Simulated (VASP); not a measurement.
# LaAgSb2: structure and properties in VASP, part 3 of 7

How well does r2SCAN reproduce what experiment finds for LaAgSb2? The cell is relaxed first, and properties follow on it. The start is a computed cell from the Materials Project.

VASP 6.6.1; r2SCAN; plane waves and PAW (La, Ag, Sb).

So far. Step 3 (Single point with fields (r2SCAN)): In this run the pressure is 0.01 GPa, small enough to go on. Step 4 (Band structure (r2SCAN)): There is no gap at this level.

### Step 5. Density of states (r2SCAN)

Here the states are counted by energy and projected on the atoms. The mesh is finer than in the run before.

INCAR reads:

```
SYSTEM = LaAgSb2
PREC = Accurate
ENCUT = 400
EDIFF = 1E-06
NELM = 100
ISMEAR = -5
SIGMA = 0.05
LREAL = .FALSE.
ALGO = Normal
METAGGA = R2SCAN
LASPH = .TRUE.
NBANDS = 52
LORBIT = 11
LWAVE = .FALSE.
LCHARG = .FALSE.
KPAR = 4
NEDOS = 2001
```

POSCAR reads:

```
LaAgSb2
1.0
    4.4118369873      0.0000000000      0.0000000000
    0.0000000000      4.4118369873      0.0000000000
    0.0000000000      0.0000000000     11.0432034876
La Ag Sb
2 2 4
Direct
    0.0000000000      0.5000000000      0.2623327903
    0.5000000000      0.0000000000      0.7376672097
    0.0000000000      0.0000000000      0.0000000000
    0.5000000000      0.5000000000      0.0000000000
    0.0000000000      0.5000000000      0.8325542166
    0.5000000000      0.0000000000      0.1674457834
    0.0000000000      0.0000000000      0.5000000000
    0.5000000000      0.5000000000      0.5000000000
```

KPOINTS reads:

```
Automatic mesh
0
Gamma
8 8 3
0 0 0
```

PAW data sets: La, Ag and Sb (PBE family, release 64).

Started as:

```
> mpirun -np 4 vasp_std
```

What it wrote:

```text
[... set-up lines as in an earlier step ...]
 entering main loop
       N       E                     dE             d eps       ncg     rms          rms(c)
DAV:   1     0.399738411283E+03    0.39974E+03   -0.19215E+04  3128   0.121E+03
DAV:   2    -0.116052267936E+03   -0.51579E+03   -0.44218E+03  3668   0.277E+02
DAV:   3    -0.217997177754E+03   -0.10194E+03   -0.89013E+02  3736   0.134E+02
DAV:   4    -0.227625138598E+03   -0.96280E+01   -0.93626E+01  5624   0.423E+01
DAV:   5    -0.228205139775E+03   -0.58000E+00   -0.57718E+00  5888   0.105E+01    0.108E+01
DAV:   6    -0.211902226492E+03    0.16303E+02   -0.25526E+01  5072   0.312E+01    0.116E+01
DAV:   7    -0.211907870979E+03   -0.56445E-02   -0.37860E+00  5624   0.916E+00    0.699E+00
DAV:   8    -0.211822319413E+03    0.85552E-01   -0.92647E-01  4808   0.540E+00    0.225E+00
DAV:   9    -0.211856686504E+03   -0.34367E-01   -0.16342E-01  5040   0.189E+00    0.567E-01
DAV:  10    -0.211854519034E+03    0.21675E-02   -0.31446E-02  5408   0.117E+00    0.270E-01
DAV:  11    -0.211855837721E+03   -0.13187E-02   -0.11436E-02  6088   0.408E-01    0.759E-02
DAV:  12    -0.211855936882E+03   -0.99161E-04   -0.76028E-04  5632   0.150E-01    0.413E-02
DAV:  13    -0.211856063317E+03   -0.12644E-03   -0.25614E-04  5896   0.798E-02    0.173E-02
DAV:  14    -0.211856075227E+03   -0.11909E-04   -0.23845E-05  5248   0.252E-02    0.651E-03
DAV:  15    -0.211856072205E+03    0.30216E-05   -0.49051E-06  5160   0.114E-02    0.410E-03
DAV:  16    -0.211856070201E+03    0.20037E-05   -0.64069E-07  2168   0.436E-03    0.112E-03
DAV:  17    -0.211856068436E+03    0.17654E-05   -0.21706E-07  1992   0.431E-03    0.377E-04
DAV:  18    -0.211856068093E+03    0.34264E-06   -0.15479E-07  1984   0.256E-03
   1 F= -.21185607E+03 E0= -.21185607E+03  d E =0.000000E+00
 -----------------------------------------------------------------------------
|                                                                             |
|           W    W    AA    RRRRR   N    N  II  N    N   GGGG   !!!           |
|           W    W   A  A   R    R  NN   N  II  NN   N  G    G  !!!           |
|           W    W  A    A  R    R  N N  N  II  N N  N  G       !!!           |
|           W WW W  AAAAAA  RRRRR   N  N N  II  N  N N  G  GGG   !            |
|           WW  WW  A    A  R   R   N   NN  II  N   NN  G    G                |
|           W    W  A    A  R    R  N    N  II  N    N   GGGG   !!!           |
|                                                                             |
|     Tetrahedron method does not include variations of the Fermi             |
|     occupations, so forces and stress will be inaccurate. We suggest        |
|     using a different smearing scheme ISMEAR = 1 or 2 for metals in         |
|     relaxations.                                                            |
|                                                                             |
 -----------------------------------------------------------------------------
```

The job ended after 3.2 min (4 MPI ranks of Intel Xeon Platinum 8488C (Sapphire Rapids), shared host; peak memory 1.6 GiB; 12 min of CPU time).

Parts of OUTCAR (step 5):

```text
   k-points           NKPTS =     30   k-points in BZ     NKDIM =     30   number of bands    NBANDS=     52

   NELECT =      64.0000    total number of electrons

 E-fermi :   8.0050

 k-point     1 :       0.0000    0.0000    0.0000
  band No.  band energies     occupation
    ...
     27       6.6630      2.00000
     28       6.6630      2.00000
     29       6.8714      2.00000
     30       7.1447      2.00000
     31       8.2603      0.72426
     32       8.2603      0.02887
     33       8.4997      0.00000
     34       9.5520      0.00000
     35       9.9911      0.00000
     36      10.1002      0.00000
    ...

  Total       -0.5163398     -0.5163398      0.4991963      0.0000000     -0.0000000      0.0000000
  in kB       -3.8486833     -3.8486833      3.7208997      0.0000000     -0.0000000      0.0000000
  external PRESSURE =      -1.3254890 kB  Pullay stress =       0.0000000 kB

 POSITION                                       TOTAL-FORCE (eV/Angst)
 -----------------------------------------------------------------------------------
      0.00000      2.20592      2.89699         0.000000     -0.000000     -0.159028
      2.20592      0.00000      8.14621         0.000000     -0.000000      0.159028
      0.00000      0.00000      0.00000         0.000000      0.000000      0.000000
      2.20592      2.20592      0.00000        -0.000000     -0.000000      0.000000
      0.00000      2.20592      9.19407         0.000000     -0.000000     -0.063633
      2.20592      0.00000      1.84914         0.000000      0.000000      0.063633
      0.00000      0.00000      5.52160         0.000000     -0.000000      0.000000
      2.20592      2.20592      5.52160         0.000000      0.000000      0.000000
 -----------------------------------------------------------------------------------
    total drift:                                0.000000      0.000000      0.000000

  FREE ENERGIE OF THE ION-ELECTRON SYSTEM (eV)
  ---------------------------------------------------
  free  energy   TOTEN  =      -211.8560680935 eV

  energy  without entropy=     -211.8560680935  energy(sigma->0) =     -211.85606809

[... 7 parts as in an earlier step ...]

[... 9 further parts left out ...]
```

On this mesh force components of up to 0.16 eV/Å appear, so the relaxed positions are not converged with the sampling. With tetrahedra the forces and stress of a metal are not exact derivatives of the energy.

This step gave:

```
SCF cycles             : 18
irreducible k-points   : 30
free energy (TOTEN)    : -211.8561 eV
Fermi energy           : 8.005 eV
pressure               : -0.1325 GPa
DOS at the Fermi level : 1.602 states/eV/cell
```

The density of states has structure finer than the step of the table below, so its rows give means over 0.5 eV, whole bins alone (the curve runs from -12.0 to 1.97 eV). Peaks (eV: height): total -5.07: 20.4, -4.81: 23.2, -4.69: 25.1, -4.44: 22.2; Ag d -5.07: 15.2, -4.81: 18.8, -4.69: 19.2, -4.44: 19.0; Sb p -3.81: 1.19, -2.36: 1.73, -1.48: 1.91, -0.79: 1.84; La f 1.91: 4.56; Sb s -9.34: 9.04.

States under -12.0 eV and over 2.0 eV are left out. Density of states against energy, zero at the Fermi level; means over each step; values in states/eV/cell:

```
energy (eV)   total    Ag d     Sb p     La f    Sb s
      -11.5   0.671       0  0.00352        0   0.327
      -11.0   0.869       0   0.0116        0   0.425
      -10.5   0.925  3.5e-5   0.0185   3.6e-4   0.458
      -10.0    2.36  0.0212   0.0317  0.00127    1.12
       -9.5    7.50   0.350   0.0435  0.00808    3.74
       -9.0    1.66  0.0241   0.0302  0.00199   0.887
       -8.5   0.690       0   0.0228   8.6e-4   0.376
       -8.0   0.520       0   0.0193   9.2e-4   0.288
       -7.5   0.362       0   0.0132   9.2e-4   0.208
       -7.0   0.295       0  0.00872   6.1e-4   0.178
       -6.5  0.0930       0  0.00173   2.5e-4  0.0592
       -6.0  9.1e-4  5.5e-4   4.7e-5        0  1.1e-5
       -5.5    8.68    6.14    0.371  0.00488  0.0357
       -5.0    14.2    10.8    0.561  0.00757  0.0538
       -4.5    15.4    12.3    0.558   0.0100   0.136
       -4.0    5.70    3.10    0.581  0.00954  0.0866
       -3.5    3.85   0.878    0.691   0.0146   0.117
       -3.0    4.39   0.564    0.984   0.0190   0.111
       -2.5    5.05   0.514     1.15   0.0216  0.0769
       -2.0    5.38   0.480     1.23   0.0366  0.0568
       -1.5    6.98   0.502     1.65   0.0826  0.0629
       -1.0    5.94   0.550     1.38    0.120  0.0624
       -0.5    3.57   0.331    0.894    0.146  0.0275
        0.0    1.46  0.0781    0.378   0.0942  0.0431
        0.5    1.44  0.0330    0.305    0.115  0.0571
        1.0    1.70  0.0422    0.249    0.181  0.0514
        1.5    4.11   0.100    0.299    0.919  0.0800
```

Force by atom:

```
atom  x (eV/Å)  y (eV/Å)  z (eV/Å)   size
 La1     0.000     0.000    -0.159  0.159
 La2     0.000     0.000     0.159  0.159
 Ag3     0.000     0.000     0.000  0.000
 Ag4     0.000     0.000     0.000  0.000
 Sb5     0.000     0.000    -0.064  0.064
 Sb6     0.000     0.000     0.064  0.064
 Sb7     0.000     0.000     0.000  0.000
 Sb8     0.000     0.000     0.000  0.000
```

The finer mesh and the other smearing move the Fermi level by +0.23 eV from the 5×5×2 run, one measure of the sampling error in the zero of the bands above. Of the states within 0.3 eV of the Fermi level, the largest shares in the PAW spheres are Sb p 26 %, La f 6 % and Ag d 6 %. The rest lies in smaller channels or between the spheres.

(Continued in part 4 of 7.)

[Lines on the potential files, build, host, timing and source positions are cut from VASP's logs without a mark.]

[Logs are printed without paths, hosts, clocks, repeated set-up lines and the standing remarks that a program may print on its own settings, such as how far it seeks lower states.]

[Hosts, paths, dates, database ids (printed as entryN), source tags and the programs' standing remarks are cut or masked in the printed files.]

[A measured line is paired with the nearest computed mode of its activity, which favours agreement.]

[In band tables of VASP the shares of atoms and orbitals are scaled to a sum of 1 inside the atoms' spheres.]
